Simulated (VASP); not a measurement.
# TeAu16S7 (a cell with a defect) in VASP: electric field gradients with PBE

Aim: the electric field gradients of TeAu16S7 (a cell with a defect) with PBE.

All numbers are computed with VASP 6.6.1; they aren't measurements. Logs are shortened: lines on timing, memory, paths and dates and some standing lists are left out, and cuts for length are marked.

### 1 The structure

The cell holds a defect, 24 atoms: a = 8.696 Å, b = 8.696 Å, c = 8.696 Å, α = 109.47°, β = 109.47°, γ = 109.47°.

### 2 Electric field gradients, PBE

INCAR reads:

```
PREC     = Accurate       # precision mode
ENCUT    = 520            # plane-wave cutoff, eV
EDIFF    = 1E-8           # SCF threshold, eV
ISMEAR   = -1             # smearing method
SIGMA    = 0.01           # smearing width, eV
LREAL    = Auto         
LASPH    = T              # aspherical terms in the spheres
NELM     = 100            # most SCF steps
ALGO     = Fast           # electronic algorithm
ISIF     = 2              # what is computed and relaxed
LWAVE    = F              # write WAVECAR
LCHARG   = F              # write CHGCAR
GGA      = PE             # functional
LEFG     = T            
NBANDS   = 130            # bands
```

KPOINTS reads:

```
Automatic mesh
0
Gamma
  3 3 3
```

POSCAR reads:

```
TeAu16S7
1.0
   -5.0205700000      5.0205700000      5.0205700000
    5.0205700000     -5.0205700000      5.0205700000
    5.0205700000      5.0205700000     -5.0205700000
Te S Au
1 7 16
Direct
    0.0000000000      0.0000000000      0.0000000000
    0.5000000000      0.5000000000      0.0000000000
    0.5000000000      0.0000000000      0.5000000000
    0.0000000000      0.5000000000      0.5000000000
    0.5000000000      0.5000000000      0.5000000000
    0.0000000000      0.0000000000      0.5000000000
    0.0000000000      0.5000000000      0.0000000000
    0.5000000000      0.0000000000      0.0000000000
    0.2500000000      0.2500000000      0.2500000000
    0.7500000000      0.7500000000      0.2500000000
    0.7500000000      0.2500000000      0.7500000000
    0.2500000000      0.7500000000      0.7500000000
    0.7500000000      0.5000000000      0.5000000000
    0.2500000000      0.0000000000      0.5000000000
    0.2500000000      0.5000000000      0.0000000000
    0.7500000000      0.0000000000      0.0000000000
    0.5000000000      0.5000000000      0.7500000000
    0.0000000000      0.0000000000      0.7500000000
    0.0000000000      0.5000000000      0.2500000000
    0.5000000000      0.0000000000      0.2500000000
    0.5000000000      0.7500000000      0.5000000000
    0.0000000000      0.2500000000      0.5000000000
    0.0000000000      0.7500000000      0.0000000000
    0.5000000000      0.2500000000      0.0000000000
```

Potentials or basis: VASP PAW PBE potentials, release 64 (Te, S, Au).

Started as:

```console
cat potpaw_PBE.64/Te/POTCAR potpaw_PBE.64/S/POTCAR potpaw_PBE.64/Au/POTCAR > POTCAR
mpirun -np 1 vasp_std > vasp.out
```

OUTCAR:

```text
PREC = Accurate
   ENCUT = 520
   EDIFF = 1E-8
   ISMEAR = -1
   LREAL = Auto
   LASPH = T
   NELM = 100
   ISIF = 2
   GGA = PE

 ion  position               nearest neighbor table
   1  0.000  0.000  0.000-   9 2.17  16 2.17  18 2.17  23 2.17
   2  0.500  0.500  0.000-  10 2.17  15 2.17  17 2.17  24 2.17
   3  0.500  0.000  0.500-  11 2.17  14 2.17  20 2.17  21 2.17
   4  0.000  0.500  0.500-  12 2.17  13 2.17  19 2.17  22 2.17
   5  0.500  0.500  0.500-   9 2.17  13 2.17  17 2.17  21 2.17
   6  0.000  0.000  0.500-  10 2.17  14 2.17  18 2.17  22 2.17
   7  0.000  0.500  0.000-  11 2.17  15 2.17  19 2.17  23 2.17
   8  0.500  0.000  0.000-  12 2.17  16 2.17  20 2.17  24 2.17
   9  0.250  0.250  0.250-   1 2.17   5 2.17  14 3.55  15 3.55  17 3.55  19 3.55  20 3.55  22 3.55
                            24 3.55  18 3.55  21 3.55  13 3.55  23 3.55  16 3.55
  10  0.750  0.750  0.250-   2 2.17   6 2.17  13 3.55  16 3.55  18 3.55  19 3.55  20 3.55  21 3.55
                            23 3.55  17 3.55  14 3.55  22 3.55  24 3.55  15 3.55
  11  0.750  0.250  0.750-   3 2.17   7 2.17  13 3.55  16 3.55  17 3.55  18 3.55  19 3.55  22 3.55
                            24 3.55  20 3.55  15 3.55  23 3.55  21 3.55  14 3.55
  12  0.250  0.750  0.750-   4 2.17   8 2.17  14 3.55  15 3.55  17 3.55  18 3.55  20 3.55  21 3.55
                            23 3.55  19 3.55  24 3.55  16 3.55  22 3.55  13 3.55
  13  0.750  0.500  0.500-   4 2.17   5 2.17  10 3.55  11 3.55  17 3.55  19 3.55  21 3.55  22 3.55
[... 9 lines left out ...]
  18  0.000  0.000  0.750-   1 2.17   6 2.17   9 3.55  11 3.55  12 3.55  14 3.55  16 3.55  22 3.55
                            23 3.55  10 3.55  24 3.55  15 3.55  13 3.55  21 3.55
  19  0.000  0.500  0.250-   4 2.17   7 2.17   9 3.55  10 3.55  12 3.55  13 3.55  15 3.55  22 3.55
                            23 3.55  11 3.55  21 3.55  14 3.55  16 3.55  24 3.55
  20  0.500  0.000  0.250-   3 2.17   8 2.17   9 3.55  10 3.55  11 3.55  14 3.55  16 3.55  21 3.55
                            24 3.55  12 3.55  13 3.55  22 3.55  15 3.55  23 3.55
  21  0.500  0.750  0.500-   3 2.17   5 2.17  10 3.55  12 3.55  13 3.55  14 3.55  16 3.55  17 3.55
                            20 3.55  15 3.55  11 3.55  18 3.55   9 3.55  19 3.55
  22  0.000  0.250  0.500-   4 2.17   6 2.17   9 3.55  11 3.55  13 3.55  14 3.55  15 3.55  18 3.55
                            19 3.55  16 3.55  17 3.55  12 3.55  10 3.55  20 3.55
  23  0.000  0.750  0.000-   1 2.17   7 2.17  10 3.55  12 3.55  14 3.55  15 3.55  16 3.55  18 3.55
                            19 3.55  13 3.55  20 3.55   9 3.55  11 3.55  17 3.55
  24  0.500  0.250  0.000-   2 2.17   8 2.17   9 3.55  11 3.55  13 3.55  15 3.55  16 3.55  17 3.55
                            20 3.55  14 3.55  10 3.55  19 3.55  12 3.55  18 3.55

  LATTYP: Found a body centered cubic cell.
 ALAT       =    10.0411400000

  Lattice vectors:

 A1 = (  -5.0205700000,   5.0205700000,   5.0205700000)
[... 724 lines left out ...]
  Total       86.6211343     86.6211343     86.6211343     -0.0000000      0.0000000      0.0000000
  in kB      274.1671248    274.1671248    274.1671248     -0.0000000      0.0000000      0.0000000
  external PRESSURE =     274.1671248 kB  Pullay stress =       0.0000000 kB

 VOLUME and BASIS-vectors are now :
 -----------------------------------------------------------------------------
  energy-cutoff  :      520.00
  volume of cell :      506.20
      direct lattice vectors                 reciprocal lattice vectors
    -5.020570000  5.020570000  5.020570000     0.000000000  0.099590286  0.099590286
     5.020570000 -5.020570000  5.020570000     0.099590286  0.000000000  0.099590286
     5.020570000  5.020570000 -5.020570000     0.099590286  0.099590286  0.000000000

 POSITION                                       TOTAL-FORCE (eV/Angst)
 -----------------------------------------------------------------------------------
      0.00000      0.00000      0.00000        -0.000000      0.000000      0.000000
      0.00000      0.00000      5.02057        -0.000000      0.000000      0.000000
      0.00000      5.02057      0.00000        -0.000000      0.000000      0.000000
      5.02057      0.00000      0.00000        -0.000000      0.000000      0.000000
      2.51029      2.51029      2.51029         0.498578      0.498578      0.498578
      2.51029      2.51029     -2.51029        -0.498578     -0.498578      0.498578
[... 16 lines left out ...]
      3.76543     -3.76543      3.76543        -3.978215      3.978215     -3.978215
     -1.25514      1.25514      3.76543         0.004076     -0.004076      0.022668
 -----------------------------------------------------------------------------------
    total drift:                                0.000001      0.000001      0.000001

  FREE ENERGIE OF THE ION-ELECTRON SYSTEM (eV)
  ---------------------------------------------------
  free  energy   TOTEN  =       -74.6838943648 eV

  energy  without entropy=      -74.6838943648  energy(sigma->0) =      -74.68389436

 Electric field gradients (V/A^2)
---------------------------------------------------------------------
 ion       V_xx      V_yy      V_zz      V_xy      V_xz      V_yz
---------------------------------------------------------------------
   1       0.000     0.000    -0.000     0.000     0.000     0.000
   2       0.449     0.449    -0.899    -0.000    -0.000    -0.000
   3       0.449    -0.899     0.449    -0.000    -0.000    -0.000
   4      -0.899     0.449     0.449    -0.000    -0.000    -0.000
   5       0.000    -0.000     0.000    -9.500    -9.500    -9.500
   6      -0.000    -0.000     0.000    -9.500     9.499     9.499
[... 16 lines left out ...]
  23      -0.000     0.000    -0.000   618.011  -618.010   618.011
  24       2.741     2.741    -5.482   488.320  -483.678   483.679
---------------------------------------------------------------------

 Electric field gradients after diagonalization (V/A^2)
 (convention: |V_zz| > |V_xx| > |V_yy|)
----------------------------------------------------------------------
 ion       V_xx      V_yy      V_zz     asymmetry (V_yy - V_xx)/ V_zz
----------------------------------------------------------------------
   1      -0.000    -0.000     0.001       0.000
   2       0.450     0.449    -0.899       0.000
   3       0.450     0.449    -0.899       0.000
   4       0.450     0.449    -0.899       0.000
   5       9.500     9.500   -18.999       0.000
   6       9.500     9.499   -18.999       0.000
[... 16 lines left out ...]
  23     618.011   618.010 -1236.021       0.000
  24     491.060   479.392  -970.452       0.012
----------------------------------------------------------------------

           NMR quadrupolar parameters

 Cq : quadrupolar parameter    Cq=e*Q*V_zz/h
 eta: asymmetry parameters     (V_yy - V_xx)/ V_zz
 Q  : nuclear electric quadrupole moment in mb (millibarn)
----------------------------------------------------------------------
 ion       Cq(MHz)       eta       Q (mb)
----------------------------------------------------------------------
   1       0.000       0.000       1.000
   2      -0.002       0.000       1.000
   3      -0.002       0.000       1.000
   4      -0.002       0.000       1.000
   5      -0.046       0.000       1.000
   6      -0.046       0.000       1.000
[... 16 lines left out ...]
  23      -2.989       0.000       1.000
  24      -2.347       0.012       1.000
----------------------------------------------------------------------
```

Run time: 11 min. Hardware: 1 thread of Intel Xeon 6975P-C (Granite Rapids), shared host; peak memory 0.83 GiB.

Results:

```
Free energy            : -74.6839 eV
Pressure               : 27.4 GPa
Largest force          : 6.890 eV/Å
Band gap on the k mesh : 1.37 eV, direct
```

Forces on the atoms (eV/Å):
```
Te   0.000  0.000  0.000
S    0.000  0.000  0.000
S    0.000  0.000  0.000
S    0.000  0.000  0.000
S    0.499  0.499  0.499
S   -0.499 -0.499  0.499
S   -0.499  0.499 -0.499
S    0.499 -0.499 -0.499
Au   3.978  3.978  3.978
Au  -0.004 -0.004 -0.023
Au  -0.004 -0.023 -0.004
Au  -0.023 -0.004 -0.004
Au  -0.023  0.004  0.004
Au  -0.004  0.023  0.004
Au  -0.004  0.004  0.023
Au   3.978 -3.978 -3.978
Au   0.004  0.004 -0.023
Au  -3.978 -3.978  3.978
Au   0.023  0.004 -0.004
Au   0.004  0.023 -0.004
Au   0.004 -0.023  0.004
Au   0.023 -0.004  0.004
Au  -3.978  3.978 -3.978
Au   0.004 -0.004  0.023
```

Levels at points of the mesh, in eV from the valence-band top:
| k point | band 110 | band 111 | band 112 | band 113 | band 114 | band 115 |
| --- | --- | --- | --- | --- | --- | --- |
| (0.00, 0.00, 0.00) | 0.00 | 0.00 | 0.00 | 1.37 | 1.37 | 2.57 |

Electric field gradients, principal values (V/Å²):
```
 atom      Vxx      Vyy        Vzz
 1 Te    0.000    0.000      0.001
  2 S    0.449    0.450     -0.899
  3 S    0.449    0.450     -0.899
  4 S    0.449    0.450     -0.899
  5 S    9.500    9.500    -18.999
  6 S    9.499    9.500    -18.999
  7 S    9.499    9.500    -18.999
  8 S    9.499    9.500    -18.999
 9 Au  618.010  618.010  -1236.019
10 Au  479.392  491.059   -970.451
11 Au  479.392  491.059   -970.451
12 Au  479.392  491.059   -970.451
13 Au  479.393  491.059   -970.452
14 Au  479.392  491.060   -970.452
15 Au  479.392  491.060   -970.452
16 Au  618.010  618.011  -1236.021
17 Au  479.393  491.059   -970.452
18 Au  618.010  618.011  -1236.021
19 Au  479.392  491.060   -970.452
20 Au  479.392  491.060   -970.452
21 Au  479.393  491.059   -970.452
22 Au  479.392  491.060   -970.452
23 Au  618.010  618.011  -1236.021
24 Au  479.392  491.060   -970.452
```

Caveat: so large a pressure means that the cell lies far from this level's equilibrium, or that cutoff or potentials fall short; spin-orbit coupling is left out, which moves the levels of the heavy elements. As with any semilocal functional, this PBE gap is likely too small.
